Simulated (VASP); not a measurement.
# SrZrO3: from the relaxed cell to its vibrations

What lattice, stiffness and vibrations does SrZrO3 have at one level of theory? The starting structure is a measured crystal structure from the Crystallography Open Database. All runs use PBEsol.

Program: VASP 6.6.1. Level of theory: Kohn-Sham DFT with plane waves and PAW; PBEsol. Results are calculated unless marked as measured.

### Step 1. The starting structure

The structure is cubic, space group Pm-3m (No. 221). The conventional cell has a = 4.151 Å, b = 4.151 Å, c = 4.151 Å, α = 90.00°, β = 90.00°, γ = 90.00°. Zr has 6 O at 2.08 Å nearest. Nearest to Sr lie 12 O at 2.94 Å. O has 2 Zr at 2.08 Å and 4 Sr at 2.94 Å nearest. Farther neighbours and most contacts between anions are not listed.

### Step 2. Relaxation

This run starts from the cell of an earlier relaxation, which isn't shown; the restart sets up the plane waves anew.

File INCAR:

```
SYSTEM = SrZrO3
PREC = Accurate
ENCUT = 560
EDIFF = 1E-07
NELM = 100
ISMEAR = 0
SIGMA = 0.03
LREAL = .FALSE.
ALGO = Normal
GGA = PS
NBANDS = 26
LASPH = .TRUE.
LORBIT = 11
LWAVE = .FALSE.
LCHARG = .FALSE.
KPAR = 8
IBRION = 2
NSW = 50
ISIF = 3
EDIFFG = -0.002
```

File POSCAR:

```
SrZrO3
1.0
    4.1331746286      0.0000000000      0.0000000000
    0.0000000000      4.1331746286      0.0000000000
    0.0000000000      0.0000000000      4.1331746286
Zr Sr O
1 1 3
Direct
    0.0000000000      0.0000000000      0.0000000000
    0.5000000000      0.5000000000      0.5000000000
    0.0000000000      0.0000000000      0.5000000000
    0.0000000000      0.5000000000      0.0000000000
    0.5000000000      0.0000000000      0.0000000000
```

File KPOINTS:

```
Automatic mesh
0
Gamma
6 6 6
0 0 0
```

PAW data sets: Zr_sv, Sr_sv and O (PBE family, release 64).

Launch:

```bash
mpirun -np 8 vasp_std
```

What it wrote:

```text
[banner, memory and clock lines left out]
running    8 mpi-ranks, on    1 nodes
 distrk:  each k-point on    1 cores,    8 groups
 distr:  one band on    1 cores,    1 groups

 POSCAR found type information on POSCAR ZrSrO
 POSCAR found :  3 types and       5 ions
|                                                                             |
|           W    W    AA    RRRRR   N    N  II  N    N   GGGG   !!!           |
|           W    W   A  A   R    R  NN   N  II  NN   N  G    G  !!!           |
|           W    W  A    A  R    R  N N  N  II  N N  N  G       !!!           |
|           W WW W  AAAAAA  RRRRR   N  N N  II  N  N N  G  GGG   !            |
|           WW  WW  A    A  R   R   N   NN  II  N   NN  G    G                |
|           W    W  A    A  R    R  N    N  II  N    N   GGGG   !!!           |
|                                                                             |
|     For optimal performance we recommend to set                             |
|       NCORE = 2 up to number-of-cores-per-socket                            |
|     NCORE specifies how many cores store one orbital (NPAR=cpu/NCORE).      |
|     This setting can greatly improve the performance of VASP for DFT.       |
|     The default, NCORE=1 might be grossly inefficient on modern             |
|     multi-core architectures or massively parallel machines. Do your        |
|     Unfortunately you need to use the default for GW and RPA                |
|     calculations (for HF NCORE is supported but not extensively tested      |
|     yet).                                                                   |
|                                                                             |

|                                                                             |
|               ----> ADVICE to this user running VASP <----                  |
|                                                                             |
|     You enforced a specific xc type in the INCAR file but a different       |
|     [... a line on the potential file left out ...]
|     I HOPE YOU KNOW WHAT YOU ARE DOING!                                     |
|                                                                             |

 LDA part: xc-table for (Slater+PW92), standard interpolation
 POSCAR, INCAR and KPOINTS ok, starting setup
 FFT: planning ... GRIDC
 FFT: planning ... GRID_SOFT
 FFT: planning ... GRID
 WAVECAR not read
 entering main loop
       N       E                     dE             d eps       ncg     rms          rms(c)
DAV:   1     0.319147187303E+03    0.31915E+03   -0.23473E+04  1040   0.161E+03
DAV:   2    -0.294487901964E+02   -0.34860E+03   -0.33792E+03  1310   0.381E+02
DAV:   3    -0.491457857620E+02   -0.19697E+02   -0.19644E+02  1558   0.883E+01
DAV:   4    -0.498375942049E+02   -0.69181E+00   -0.69078E+00  1624   0.130E+01
DAV:   5    -0.498479386797E+02   -0.10344E-01   -0.10343E-01  1442   0.147E+00    0.324E+01
DAV:   6    -0.432830455283E+02    0.65649E+01   -0.35740E+01  1264   0.370E+01    0.170E+01
DAV:   7    -0.431873885477E+02    0.95657E-01   -0.24726E+00  1482   0.917E+00    0.109E+01
DAV:   8    -0.431506094361E+02    0.36779E-01   -0.30740E-01  1234   0.460E+00    0.114E+00
DAV:   9    -0.431438068720E+02    0.68026E-02   -0.66989E-02  1494   0.153E+00    0.614E-01
DAV:  10    -0.431442507908E+02   -0.44392E-03   -0.10845E-02  1548   0.810E-01    0.244E-01
DAV:  11    -0.431441625288E+02    0.88262E-04   -0.96562E-04  1306   0.249E-01    0.524E-02
DAV:  12    -0.431441923164E+02   -0.29788E-04   -0.98754E-05  1372   0.768E-02    0.264E-02
DAV:  13    -0.431441920641E+02    0.25231E-06   -0.72726E-06  1474   0.204E-02    0.124E-02
DAV:  14    -0.431441917319E+02    0.33219E-06   -0.18206E-06  1388   0.109E-02    0.509E-03
DAV:  15    -0.431441914629E+02    0.26902E-06   -0.35792E-07  1334   0.379E-03    0.885E-04
DAV:  16    -0.431441914633E+02   -0.38472E-09   -0.39840E-08   712   0.122E-03
   1 F= -.43144191E+02 E0= -.43144191E+02  d E =-.431442E+02
 curvature:   0.00 expect dE= 0.000E+00 dE for cont linesearch  0.000E+00
 trial: gam= 0.00000 g(F)=  0.000E+00 g(S)=  0.138E-07 ort = 0.000E+00 (trialstep = 0.100E+01)
 search vector abs. value=  0.139E-07
 reached required accuracy - stopping structural energy minimisation
```

Elapsed: 20 s, on 8 MPI ranks of AMD EPYC 7R43, shared host; peak memory 1.5 GiB; 2.2 min of CPU time.

Lines that name or quote the potential files are left out of all logs, and their timing lines are given in words.

OUTCAR, selected parts (step 2):

```text
ion  position               nearest neighbor table
   1  0.000  0.000  0.000-   3 2.07   4 2.07   5 2.07   3 2.07   4 2.07   5 2.07   2 3.58   2 3.58
                             2 3.58   2 3.58   2 3.58   2 3.58   2 3.58   2 3.58
   2  0.500  0.500  0.500-   3 2.92   4 2.92   5 2.92   4 2.92   5 2.92   3 2.92   5 2.92   5 2.92
                             3 2.92   4 2.92   4 2.92   3 2.92   1 3.58   1 3.58   1 3.58   1 3.58
   3  0.000  0.000  0.500-   1 2.07   1 2.07   2 2.92   2 2.92   2 2.92   2 2.92
   4  0.000  0.500  0.000-   1 2.07   1 2.07   2 2.92   2 2.92   2 2.92   2 2.92
   5  0.500  0.000  0.000-   1 2.07   1 2.07   2 2.92   2 2.92   2 2.92   2 2.92

  LATTYP: Found a simple cubic cell.
 ALAT       =     4.1331746286

 Subroutine GETGRP returns: Found 48 space group operations
 (whereof 48 operations were pure point group operations)

The static configuration has the point symmetry O_h .

 Found     20 irreducible k-points:

   k-points           NKPTS =     20   k-points in BZ     NKDIM =     20   number of bands    NBANDS=     26

   dimension x,y,z NGX =    32 NGY =   32 NGZ =   32
   dimension x,y,z NGXF=    64 NGYF=   64 NGZF=   64

   ENCUT  =  560.0 eV  41.16 Ry    6.42 a.u.   7.98  7.98  7.98*2*pi/ulx,y,z

   NELECT =      40.0000    total number of electrons

 k-points in reciprocal lattice and weights: Automatic mesh
   0.00000000  0.00000000  0.00000000       0.005
   0.16666667  0.00000000  0.00000000       0.028
   0.33333333  0.00000000  0.00000000       0.028
   0.50000000  0.00000000  0.00000000       0.014
   0.16666667  0.16666667  0.00000000       0.056
   0.33333333  0.16666667  0.00000000       0.111
   0.50000000  0.16666667  0.00000000       0.056
   0.33333333  0.33333333  0.00000000       0.056
   0.50000000  0.33333333  0.00000000       0.056
[...]
0.50000000  0.50000000  0.33333333       0.028
   0.50000000  0.50000000  0.50000000       0.005

 average (electrostatic) potential at core
       1 -77.6119       2 -35.3957       3 -69.4091       4 -69.4091       5 -69.4091

 E-fermi :   3.9071

 k-point     1 :       0.0000    0.0000    0.0000
  band No.  band energies     occupation
    ...
     16       2.6636      2.00000
     17       2.6636      2.00000
     18       3.4142      2.00000
     19       3.4142      2.00000
     20       3.4142      2.00000
     21       6.9764      0.00000
     22       6.9764      0.00000
     23       6.9764      0.00000
     24       8.1801      0.00000
     25       8.5849      0.00000
    ...

 k-point     2 :       0.1667    0.0000    0.0000
  band No.  band energies     occupation
    ...
     16       2.4031      2.00000
     17       2.4759      2.00000
     18       2.6018      2.00000
     19       3.3530      2.00000
     20       3.3530      2.00000
     21       7.0749      0.00000
     22       7.6035      0.00000
     23       7.6035      0.00000
     24       8.7371      0.00000
     25       8.9759      0.00000
    ...

 k-point     3 :       0.3333    0.0000    0.0000
  band No.  band energies     occupation
    ...
     16       1.9748      2.00000
     17       1.9748      2.00000
     18       2.1458      2.00000
     19       3.2916      2.00000
     20       3.2916      2.00000
     21       7.3004      0.00000
     22       8.8673      0.00000
     23       8.8673      0.00000
     24       9.5959      0.00000
     25       9.7895      0.00000
    ...

  Total       -0.0006909     -0.0006909     -0.0006909     -0.0000000      0.0000000     -0.0000000
  in kB       -0.0156770     -0.0156770     -0.0156770     -0.0000000      0.0000000     -0.0000000
  external PRESSURE =      -0.0156770 kB  Pullay stress =       0.0000000 kB

  energy-cutoff  :      560.00
  volume of cell :       70.61
      direct lattice vectors                 reciprocal lattice vectors
     4.133174629  0.000000000  0.000000000     0.241944774  0.000000000  0.000000000
     0.000000000  4.133174629  0.000000000     0.000000000  0.241944774  0.000000000
     0.000000000  0.000000000  4.133174629     0.000000000  0.000000000  0.241944774

 POSITION                                       TOTAL-FORCE (eV/Angst)
 -----------------------------------------------------------------------------------
      0.00000      0.00000      0.00000         0.000000      0.000000      0.000000
      2.06659      2.06659      2.06659         0.000000      0.000000      0.000000
      0.00000      0.00000      2.06659         0.000000      0.000000      0.000000
      0.00000      2.06659      0.00000         0.000000      0.000000      0.000000
      2.06659      0.00000      0.00000         0.000000      0.000000      0.000000
 -----------------------------------------------------------------------------------
    total drift:                                0.000000      0.000000     -0.000000

  FREE ENERGIE OF THE ION-ELECTRON SYSTEM (eV)
  ---------------------------------------------------
  free  energy   TOTEN  =       -43.1441914633 eV

  energy  without entropy=      -43.1441914633  energy(sigma->0) =      -43.14419146

 reached required accuracy - stopping structural energy minimisation

 total charge
# of ion       s       p       d       tot
------------------------------------------
    1        2.214   6.104   1.492   9.810
    2        1.992   5.739   0.159   7.890
    3        1.555   3.476   0.000   5.032
    4        1.555   3.476   0.000   5.032
    5        1.555   3.476   0.000   5.032
--------------------------------------------------
tot          8.872  22.271   1.651  32.795

[... 3 further parts left out ...]
```

CONTCAR:

```
SrZrO3
   1.00000000000000
     4.1331746286000000    0.0000000000000000    0.0000000000000000
     0.0000000000000000    4.1331746286000000    0.0000000000000000
     0.0000000000000000    0.0000000000000000    4.1331746286000000
  Zr              Sr              O
     1     1     3
Direct
     0.0000000000000000    0.0000000000000000    0.0000000000000000
     0.5000000000000000    0.5000000000000000    0.5000000000000000
     0.0000000000000000    0.0000000000000000    0.5000000000000000
     0.0000000000000000    0.5000000000000000    0.0000000000000000
     0.5000000000000000    0.0000000000000000    0.0000000000000000
```

The PAW data sets were made with PBE, which is usual practice but a small mismatch for other functionals. The run keeps the 48 symmetry operations of its start, so it cannot find a distortion of lower symmetry.

The relaxed cell holds 14.122 Å³ an atom, with a = 4.133 Å (-0.4 % against the database cell). Pressures at 0.985 and 1.015 times this volume, from two more relaxations that aren't shown, give a bulk modulus of 164.9 GPa.

### Step 3. Elastic constants

File INCAR:

```
SYSTEM = SrZrO3
PREC = Accurate
ENCUT = 800
EDIFF = 1E-08
NELM = 100
ISMEAR = 0
SIGMA = 0.03
LREAL = .FALSE.
ALGO = Normal
GGA = PS
NBANDS = 26
LASPH = .TRUE.
LORBIT = 11
LWAVE = .FALSE.
LCHARG = .FALSE.
KPAR = 8
IBRION = 6
NFREE = 2
POTIM = 0.015
ISIF = 3
NSW = 1
```

POSCAR is that of step 2.

KPOINTS is that of step 2.

Launch:

```bash
mpirun -np 8 vasp_std
```

What it wrote:

```text
[banner, memory and clock lines left out]
running    8 mpi-ranks, on    1 nodes
[...]
[... a notice as in an earlier step ...]

 [... a notice as in an earlier step ...]

 LDA part: xc-table for (Slater+PW92), standard interpolation
 POSCAR, INCAR and KPOINTS ok, starting setup
[...]
entering main loop
       N       E                     dE             d eps       ncg     rms          rms(c)
DAV:   1     0.382958305849E+03    0.38296E+03   -0.28596E+04  1040   0.214E+03
DAV:   2    -0.245761877606E+02   -0.40753E+03   -0.39630E+03  1286   0.431E+02
DAV:   3    -0.485209599307E+02   -0.23945E+02   -0.23871E+02  1516   0.102E+02
DAV:   4    -0.498506397977E+02   -0.13297E+01   -0.13281E+01  1628   0.162E+01
[...]
DAV:  14    -0.431585882028E+02    0.29920E-06   -0.18630E-06  1400   0.110E-02    0.500E-03
DAV:  15    -0.431585879364E+02    0.26639E-06   -0.34839E-07  1372   0.383E-03    0.883E-04
DAV:  16    -0.431585879352E+02    0.11523E-08   -0.45150E-08  1298   0.123E-03
[...]
2 F= -.43142706E+02 E0= -.43142706E+02  d E =-.536726E-37
   3 F= -.43140206E+02 E0= -.43140206E+02  d E =-.149015E-11
   4 F= -.43142706E+02 E0= -.43142706E+02  d E =-.631047E-45
   5 F= -.43140206E+02 E0= -.43140206E+02  d E =-.149016E-11
   6 F= -.43142706E+02 E0= -.43142706E+02  d E =-.624455E-37
   7 F= -.43140206E+02 E0= -.43140206E+02  d E =-.148984E-11
   8 F= -.43154862E+02 E0= -.43154862E+02  d E =-.876301E-24
   9 F= -.43154862E+02 E0= -.43154862E+02  d E =-.134739E-28
  10 F= -.43154862E+02 E0= -.43154862E+02  d E =-.105441E-23
  11 F= -.43154862E+02 E0= -.43154862E+02  d E =-.151799E-28
  12 F= -.43154862E+02 E0= -.43154862E+02  d E =-.130819E-23
  13 F= -.43154862E+02 E0= -.43154862E+02  d E =-.287074E-28
  14 F= -.43157393E+02 E0= -.43157393E+02  d E =-.547994E-26
  15 F= -.43157393E+02 E0= -.43157393E+02  d E =-.549755E-26
  16 F= -.43158447E+02 E0= -.43158447E+02  d E =-.604608E-26
  17 F= -.43158447E+02 E0= -.43158447E+02  d E =-.605138E-26
  18 F= -.43158445E+02 E0= -.43158445E+02  d E =-.625945E-26
  19 F= -.43158445E+02 E0= -.43158445E+02  d E =-.627030E-26
  20 F= -.43156707E+02 E0= -.43156707E+02  d E =-.637456E-26
  21 F= -.43156707E+02 E0= -.43156707E+02  d E =-.637812E-26
 Finite differences progress:
  Degree of freedom:  10/ 10
  Displacement:        2/  2
  Total:              20/ 20
```

Run time: 17 min. Hardware: 8 MPI ranks; peak memory 4.8 GiB.

Parts of OUTCAR (step 3):

```text
  Total        0.0255445      0.0255445      0.0413890      0.0000000     -0.0000000      0.0000000
  in kB        0.5796384      0.5796384      0.9391693      0.0000000     -0.0000000      0.0000000
  external PRESSURE =       0.6994820 kB  Pullay stress =       0.0000000 kB

 POSITION                                       TOTAL-FORCE (eV/Angst)
 -----------------------------------------------------------------------------------
      0.00000      0.00000      0.00000         0.000000      0.000000     -0.123281
      2.06659      2.06659      2.06659        -0.000000      0.000000     -0.016344
      0.00000      0.00000      2.05159        -0.000000      0.000000      0.251006
      0.00000      2.06659      0.00000         0.000000      0.000000     -0.055691
      2.06659      0.00000      0.00000        -0.000000      0.000000     -0.055691
 -----------------------------------------------------------------------------------
    total drift:                               -0.000002      0.000000     -0.000075

  FREE ENERGIE OF THE ION-ELECTRON SYSTEM (eV)
  ---------------------------------------------------
  free  energy   TOTEN  =       -43.1567071995 eV

  energy  without entropy=      -43.1567071995  energy(sigma->0) =      -43.15670720

[... 1 part as in an earlier step ...]

[... 2 further parts left out ...]
[key lines of the parts left out:]
E-fermi :   3.9035
```

The last energy, forces and stress in OUTCAR belong to the last displaced cell, not to that of POSCAR.

The elastic tensor has C11 = 345.7, C12 = 75.7, C44 = 75.2 GPa; its Hill averages are a bulk modulus of 165.7 and a shear modulus of 95.2 GPa.

### Step 4. Modes of the relaxed cell

File INCAR:

```
SYSTEM = SrZrO3
PREC = Accurate
ENCUT = 560
EDIFF = 1E-08
NELM = 100
ISMEAR = 0
SIGMA = 0.03
LREAL = .FALSE.
ALGO = Normal
GGA = PS
NBANDS = 26
LASPH = .TRUE.
LORBIT = 11
LWAVE = .FALSE.
LCHARG = .FALSE.
KPAR = 8
IBRION = 8
LEPSILON = .TRUE.
LPEAD = .TRUE.
ISIF = 2
```

POSCAR is that of step 3.

File KPOINTS:

```
Automatic mesh
0
Gamma
8 8 8
0 0 0
```

Launch:

```bash
mpirun -np 8 vasp_std
```

What it wrote:

```text
[... set-up lines as in an earlier step ...]
 entering main loop
       N       E                     dE             d eps       ncg     rms          rms(c)
DAV:   1     0.315588834454E+03    0.31559E+03   -0.23578E+04  1820   0.162E+03
DAV:   2    -0.297931960562E+02   -0.34538E+03   -0.33702E+03  2260   0.380E+02
DAV:   3    -0.490966752951E+02   -0.19303E+02   -0.19248E+02  2792   0.875E+01
DAV:   4    -0.498393207266E+02   -0.74265E+00   -0.74196E+00  2692   0.126E+01
[...]
DAV:  16    -0.431446203465E+02   -0.22176E-07   -0.58022E-08  2312   0.135E-03    0.708E-04
DAV:  17    -0.431446202749E+02    0.71605E-07   -0.13493E-08  1572   0.830E-04    0.243E-04
DAV:  18    -0.431446202765E+02   -0.15552E-08   -0.13239E-09  1112   0.259E-04
   1 F= -.43144620E+02 E0= -.43144620E+02  d E =-.415879E-26
 Linear response reoptimize wavefunctions to high precision
DAV:   1    -0.431446202799E+02   -0.34706E-08   -0.45804E-10  1198   0.129E-04
DAV:   2    -0.431446202800E+02   -0.86402E-10   -0.13208E-10  1110   0.618E-05
 Linear response to external field (no local field effect), progress :
[...]
RMM:  23    -0.367519828668E+00   -0.88841E-08   -0.34866E-08 13533   0.110E-04    0.241E-05
 first order change of Fermi-energy   0.46204E-03
 force on displaced ion       3 direction 1 :  -1.313   0.000   0.000
 Born effective charge ion    3 direction 1 :  -1.860   0.000   0.000
 Linear response progress:
  Degree of freedom:   4/  4
       N       E                     dE             d eps       ncg     rms          rms(c)
RMM:   1    -0.386010806397E+00   -0.38601E+00    0.19412E-01  7369   0.280E+00
RMM:   2    -0.372604887110E+00    0.13406E-01   -0.42620E-02  6965   0.599E-01    0.162E-01
RMM:   3    -0.374238378565E+00   -0.16335E-02   -0.49681E-03  6922   0.258E-01    0.954E-02
RMM:   4    -0.376173900660E+00   -0.19355E-02   -0.16203E-03  7301   0.157E-01    0.333E-02
[...]
RMM:  26    -0.376620320585E+00    0.15191E-07   -0.71266E-08  8310   0.765E-05    0.573E-07
RMM:  27    -0.376620324429E+00   -0.38445E-08   -0.10064E-07  7928   0.745E-05    0.598E-07
RMM:  28    -0.376620327636E+00   -0.32063E-08   -0.57284E-08  7718   0.735E-05    0.592E-07
 first order change of Fermi-energy   0.38174E-02
 force on displaced ion       3 direction 3 :  -0.000   0.000 -16.802
 Born effective charge ion    3 direction 3 :   0.000   0.000  -4.863
 Born effective charges drift removed
 Linear response finished
```

The job ended after 16 min (8 MPI ranks; peak memory 6 GiB; 2 h of CPU time).

Parts of OUTCAR (step 4):

```text
  Total       -0.0005113     -0.0005113     -0.0005113      0.0000000      0.0000000     -0.0000000
  in kB       -0.0116022     -0.0116022     -0.0116022      0.0000000      0.0000000     -0.0000000
  external PRESSURE =      -0.0116022 kB  Pullay stress =       0.0000000 kB

 MACROSCOPIC STATIC DIELECTRIC TENSOR (including local field effects in DFT)
 ------------------------------------------------------
           4.636529    -0.000000     0.000000
          -0.000000     4.636529     0.000000
          -0.000000    -0.000000     4.636529
 ------------------------------------------------------

 MACROSCOPIC STATIC DIELECTRIC TENSOR IONIC CONTRIBUTION
 ------------------------------------------------------
           6.483422     0.000000     0.000000
           0.000000     6.483422    -0.000000
          -0.000000    -0.000000     6.483422
 ------------------------------------------------------

[... 2 parts as in an earlier step ...]

[... 1 further part left out ...]
```

The zone-centre modes at 14.122 Å³ an atom are T1u (3) 570.6, T1u (2) 194.0, T2u 94.4, T1u (1) -78.1 cm⁻¹.

[end of part 1 of 2]

[Lines on the potential files, build, host, timing and source positions are cut from VASP's logs without a mark.]

[Logs are printed without paths, hosts, clocks, repeated set-up lines and the standing remarks that a program may print on its own settings, such as how far it seeks lower states.]

[Hosts, paths, dates, database ids (printed as entryN), source tags and the programs' standing remarks are cut or masked in the printed files.]
